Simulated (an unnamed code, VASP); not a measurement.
# Cross-check of H3CF between VASP and the unnamed code, part 2 of 2

Aim: how closely do two programs agree when they are given the same cell, functional and k mesh? The cell is taken from a series of runs on this material, whose earlier steps may have relaxed, scaled, displaced or heated it; both programs get it as it stands.

VASP 6.6.1 and the unnamed code.

So far. Step 2 (VASP: single point, PBE): The run ends at a pressure of 5.14 GPa, with forces up to 1.1 eV/Å.

### 3. The unnamed code: single point, PBE

Level of this step: the unnamed code beside VASP: Kohn-Sham DFT, plane waves, PBE (unnamed code).

The unnamed code runs on its default PAW (the set named soft_2) files.

The same cell, functional, mesh and smearing now go to the unnamed code, which takes its cutoff from its data sets.

input.yaml

```yaml
crystal:
  lattice:
    - [3.9598, 0.0, 0.0]
    - [0.0, 7.5023, 0.0]
    - [-2.6387788525, 0.0, 6.3002963754]
  atoms:
    - { symbol: F, position: [0.6798, 0.6897, 0.6923] }
    - { symbol: F, position: [0.3202, 0.1897, 0.8077] }
    - { symbol: F, position: [0.3202, 0.3103, 0.3077] }
    - { symbol: F, position: [0.6798, 0.8103, 0.1923] }
    - { symbol: C, position: [0.8757, 0.8499, 0.731] }
    - { symbol: C, position: [0.1243, 0.3499, 0.769] }
    - { symbol: C, position: [0.1243, 0.1501, 0.269] }
    - { symbol: C, position: [0.8757, 0.6501, 0.231] }
    - { symbol: H, position: [0.7324, 0.9406, 0.7914] }
    - { symbol: H, position: [0.2676, 0.4406, 0.7086] }
    - { symbol: H, position: [0.2676, 0.0594, 0.2086] }
    - { symbol: H, position: [0.7324, 0.5594, 0.2914] }
    - { symbol: H, position: [0.885, 0.9013, 0.5876] }
    - { symbol: H, position: [0.115, 0.4013, 0.9124] }
    - { symbol: H, position: [0.115, 0.0987, 0.4124] }
    - { symbol: H, position: [0.885, 0.5987, 0.0876] }
    - { symbol: H, position: [0.1471, 0.8286, 0.8495] }
    - { symbol: H, position: [0.8529, 0.3286, 0.6505] }
    - { symbol: H, position: [0.8529, 0.1714, 0.1505] }
    - { symbol: H, position: [0.1471, 0.6714, 0.3495] }
kpoints:
  mp_grid: { grid: [6, 4, 4] }
  band_path:
    path:
      - [0.0, 0.0, 0.0]
      - [0.0, 0.5, 0.0]
      - [0.0, 0.5, 0.5]
      - [0.0, 0.0, 0.5]
      - [0.0, 0.0, 0.0]
      - [-0.5, 0.0, 0.5]
      - [-0.5, 0.5, 0.5]
      - [0.0, 0.5, 0.0]
      - [-0.5, 0.5, 0.0]
      - [-0.5, 0.0, 0.0]
    npoints: 6
scf:
  occupations: { method: fermi_dirac, width: 0.02 }
  n_extra_bands: 40
hamiltonian:
  xc: pbe
  pseudopotentials: { kind: paw }
output:
  forces: true
  stress: true
  dos:
    projected:
      site_lists:
        F1: [0, 1, 2, 3]
        C5: [4, 5, 6, 7]
        H9: [8, 9, 10, 11]
        H13: [12, 13, 14, 15]
        H17: [16, 17, 18, 19]
    de: 0.05
    e_range: [-30, 12]
    nscf_kmesh: { grid: [10, 6, 6] }
  fatbands: true
  write_density: true
  write_potential: true
  elf: true
  volumetric_format: npy
```

The run is started by

```
dft run input.yaml --threads 2 --pin off --max-ram 4096MiB --backend cpu --events-out ev --progress --plain --runs-dir out
```

Numbers of over 12 decimals in the logs are rounded to 6 here.

The program printed:

```text
scf.n_extra_bands = 40 over 28 filled bands (N_el = 56.0): the run solves 68 bands
Engine: dft, aarch64-unknown-linux-gnu
Pseudopotentials: kind: paw
Pseudopotential: F, paw, valence charge 7, recommended cutoff 420 eV (normal), F.paw
Pseudopotential: C, paw, valence charge 4, recommended cutoff 420 eV (normal), C.paw
Pseudopotential: H, paw, valence charge 1, recommended cutoff 420 eV (normal), H.paw
Functional definition: PBE
  parameter kappa = 0.804
  parameter beta = 0.066725
  exchange = pbe_x(kappa = kappa, mu = beta*pi^2/3)
  correlation = pbe_c(beta = beta)
Crystal: 20 atoms, lattice volume = 187.167 Å³
Basis set: ecut = 420 eV, 3685 PW (Γ), exchange–correlation on 54×108×96 points (8 copies of the dense FFT grid, shifted against one another)
Bands: 68, of which v1, the nominal top of the filled ones, is band 28 counted from 1 (27 counted from 0)
Symmetry: 4 space group operations
Space group: P21/c (ITA 14), of the structure as read, at distance tolerance 5.7e-5 Å
k-points: 42 of 96
Non-local potential: F, projectors of the file, l = 0: 2, l = 1: 2, l = 2: 1
Non-local potential: C, projectors of the file, l = 0: 2, l = 1: 2, l = 2: 1
Non-local potential: H, projectors of the file, l = 0: 2, l = 1: 1
PAW form: soft (Blöchl's): semilocal exchange-correlation on the pseudo side does not see the compensation charge
PAW one-centre angular grid: F, 110 points (default); XC on 64 Gauss nodes
PAW one-centre angular grid: C, 110 points (default); XC on 64 Gauss nodes
PAW one-centre angular grid: H, 110 points (default); XC on 64 Gauss nodes
Initial density: superposition of atomic densities (neutral atoms: chi_scale 0, normalization atom), corrected by the library's trained network
Initial wavefunctions: pseudopotential atomic-orbital guess
Functional: x = pbe(κ = 0.804, μ = 0.219515), c = pbe(β = 0.066725)
SCF iter   1: F=—  HF=-4427.968304 eV  |F-HF|=—  |Δ(HF+E_count)|=         —  Δρ=2.98e-3  dr2=5.79e-3  ethr=1.77e-3  ⟨swp⟩=6.0  Hψ=13884  notcnv=0  defer=585
preconditioner: auto → Resta (q_TF=auto, 2.231 Å⁻¹)  ε∞=2.0  [insulator: Δε(μ)=7.200 eV  Ē_g=18.937 eV  σ=0.020 eV  W_gap=1.00  n_scr=34 (ndim 8)  ℏωp=18.8 eV  f_vac=0.150  D(μ)=0.00/eV (n_scr^D=0)  ε∞_Penn≈2.0]
SCF iter   2: F=—  HF=-4427.969958 eV  |F-HF|=—  |Δ(HF+E_count)|=   1.65e-3  Δρ=1.44e-3  dr2=1.47e-3  ethr=1.03e-5  ⟨swp⟩=2.0  Hψ=4692  notcnv=0  defer=1481
SCF iter   3: F=—  HF=-4427.971606 eV  |F-HF|=—  |Δ(HF+E_count)|=   1.65e-3  Δρ=6.35e-4  dr2=4.81e-4  ethr=2.62e-6  ⟨swp⟩=2.0  Hψ=2700  notcnv=0  defer=1481
SCF iter   4: F=—  HF=-4427.971600 eV  |F-HF|=—  |Δ(HF+E_count)|=   6.04e-6  Δρ=1.03e-4  dr2=1.75e-5  ethr=8.60e-7  ⟨swp⟩=2.0  Hψ=2215  notcnv=0  defer=1481
SCF iter   5: F=—  HF=-4427.971817 eV  |F-HF|=—  |Δ(HF+E_count)|=   2.17e-4  Δρ=4.65e-5  dr2=2.92e-6  ethr=3.12e-8  ⟨swp⟩=2.0  Hψ=2375  notcnv=0  defer=1481
SCF iter   6: F=—  HF=-4427.971819 eV  |F-HF|=—  |Δ(HF+E_count)|=   1.66e-6  Δρ=1.24e-5  dr2=2.65e-7  ethr=5.22e-9  ⟨swp⟩=2.0  Hψ=2248  notcnv=0  defer=1481
SCF iter   7: F=-4427.971819 eV  HF=-4427.971819 eV  |F-HF|=8.14e-9  |Δ(HF+E_count)|=   1.39e-7  Δρ=2.40e-6  dr2=7.00e-9  ethr=1.79e-10  ⟨swp⟩=17.6  Hψ=22248  notcnv=0
SCF 1 converged in 7 iterations: F = -4427.971819 eV  dr2 = 7.00e-9
  greatest PAW one-centre occupation: 0.930 electrons in one spin orbital (limit 2), on the F atom at site 2 (counted from 0), in its partial waves of l = 0
NSCF: frozen V_eff on 55 k-points
NSCF: frozen V_eff on 128 k-points
SCF converged after 7 iterations
Free energy (F): -4427.971819 eV
Harris-Foulkes:  -4427.971819 eV  (|F-HF|=8.14e-9)
Internal energy: -4427.971819 eV  (E = F + TS)
E sigma→0 (E₀):  -4427.971819 eV
Fermi energy:    0.821203 eV
--- Per-component energies (eV) ---
  E_band       = -511.769671
  E_kinetic    = 1359.995571
  E_local      = -4307.619265  (includes V_loc(G=0)·N_el)
  E_nonlocal   = 424.580631
  E_hartree    = 1548.120968
  E_xc         = -618.462856
  E_vxc        = -784.661022  (∫ρ·V_xc dr)
  E_paw        = -1206.651088  (= ΣΔE_a)
  E_vpaw       = -300.297646  (= ΣTr[D̂ρ^β])
  E_aug_tail   = -0.008963  (compensation charges beyond the density's cutoff)
  E_ewald      = -1627.926817
  E_smearing   = -0.000000  (= −TS)
  E_closure    = -0.000000  (closes the sum)
  Σ components = -4427.971819   (vs F -4427.971819, Δ=0.00e0)
--- Forces (eV/Å), atoms counted from 1 ---
  atom   1  F     -0.00912882    -0.44970107    -0.23422875
  atom   2  F      0.00912882    -0.44970107     0.23422875
  atom   3  F      0.00912882     0.44970107     0.23422875
  atom   4  F     -0.00912882     0.44970107    -0.23422875
  atom   5  C     -0.20941634    -0.29100367     0.47824729
  atom   6  C      0.20941634    -0.29100367    -0.47824729
  atom   7  C      0.20941634     0.29100367    -0.47824729
  atom   8  C     -0.20941634     0.29100367     0.47824729
  atom   9  H     -0.65305704     0.79402736     0.38111303
  atom  10  H      0.65305704     0.79402736    -0.38111303
  atom  11  H      0.65305704    -0.79402736    -0.38111303
  atom  12  H     -0.65305704    -0.79402736     0.38111303
  atom  13  H      0.39738886     0.14623145    -0.93412776
  atom  14  H     -0.39738886     0.14623145     0.93412776
  atom  15  H     -0.39738886    -0.14623145     0.93412776
  atom  16  H      0.39738886    -0.14623145    -0.93412776
  atom  17  H      0.45783736    -0.19357752     0.31404315
  atom  18  H     -0.45783736    -0.19357752    -0.31404315
  atom  19  H     -0.45783736     0.19357752    -0.31404315
  atom  20  H      0.45783736     0.19357752     0.31404315
  max |Σ_I F_I| component: 2.50e-16 eV/Å
--- Stress (GPa, compression-positive) ---
        4.432359       0.000000      -0.983394
        0.000000       5.118142      -0.000000
       -0.983392      -0.000000       5.332635
  P = ⅓ Tr σ = 4.9610 GPa (49.610 kbar)
--- Band table (eV; the first three rows and the last of 42) ---
  k-point 0: bands = [... 24 lower, -3.1584, -2.9005, -2.8457, -2.7843, 4.6309, 4.7387, 4.9503, 6.6999, ... 36 higher]
  k-point 1: bands = [... 24 lower, -3.1222, -3.0076, -2.9475, -2.8658, 4.8425, 5.0519, 5.1243, 6.5014, ... 36 higher]
  k-point 2: bands = [... 24 lower, -3.1207, -3.1207, -2.9980, -2.9980, 5.2595, 5.2595, 5.7496, 5.7496, ... 36 higher]
  k-point 41: bands = [... 24 lower, -3.0806, -3.0806, -3.0129, -3.0129, 5.6732, 5.6732, 6.2779, 6.2779, ... 36 higher]
```

Run time: 69 s. Hardware: 2 threads of Arm Neoverse V2, shared host; peak memory 1.1 GiB.

### 4. Differences

Known differences besides the potentials themselves: the cutoff is 420 eV in the unnamed code and 600 eV in VASP. Total energies have different zeros and are not compared.

Compared:

| quantity | unnamed code | VASP | difference |
| --- | --- | --- | --- |
| pressure (GPa) | 4.96 | 5.14 | -0.18 |
| gap on the k mesh (eV) | 7.187 | 7.170 | +0.018 |

Forces on 10 of the 20 atoms, those with the largest forces and the largest differences (eV/Å; atoms numbered as in POSCAR):

| atom | unnamed code x, y, z | VASP x, y, z |
| --- | --- | --- |
| F1 | -0.009, -0.450, -0.234 | -0.159, -0.717, -0.288 |
| F2 | 0.009, -0.450, 0.234 | 0.159, -0.717, 0.288 |
| F3 | 0.009, 0.450, 0.234 | 0.159, 0.717, 0.288 |
| H9 | -0.653, 0.794, 0.381 | -0.661, 0.801, 0.385 |
| H10 | 0.653, 0.794, -0.381 | 0.661, 0.801, -0.385 |
| H11 | 0.653, -0.794, -0.381 | 0.661, -0.801, -0.385 |
| H12 | -0.653, -0.794, 0.381 | -0.661, -0.801, 0.385 |
| H14 | -0.397, 0.146, 0.934 | -0.401, 0.149, 0.942 |
| H15 | -0.397, -0.146, 0.934 | -0.401, -0.149, 0.942 |
| H16 | 0.397, -0.146, -0.934 | 0.401, -0.149, -0.942 |

The forces differ by 112 meV/Å r.m.s., which is 23.0 % of the r.m.s. force of 0.487 eV/Å (both taken over all components). A gap on the mesh is an upper bound, since the band edges may lie between its points.

### 5. Results

| Item | Value |
| --- | --- |
| r.m.s. force difference (single point, PBE) | 23 % of the r.m.s. force |

**Reading.** The r.m.s. force difference is 23 % of the r.m.s. force (single point, PBE), beyond the 3 % picked in this series as the mark of a large difference. What causes the difference of the single point, PBE pair stays open here. Such differences can come from data sets, numerical settings and the points named under the comparisons, not from the functional's error against experiment.

[Lines on the potential files, build, host, timing and source positions are cut from VASP's logs without a mark.]

[Logs are printed without paths, hosts, clocks, repeated set-up lines and the standing remarks that a program may print on its own settings, such as how far it seeks lower states.]

[Hosts, paths, dates, database ids (printed as entryN), source tags and the programs' standing remarks are cut or masked in the printed files.]

[VASP runs that did not converge can be left out without a line of their own.]
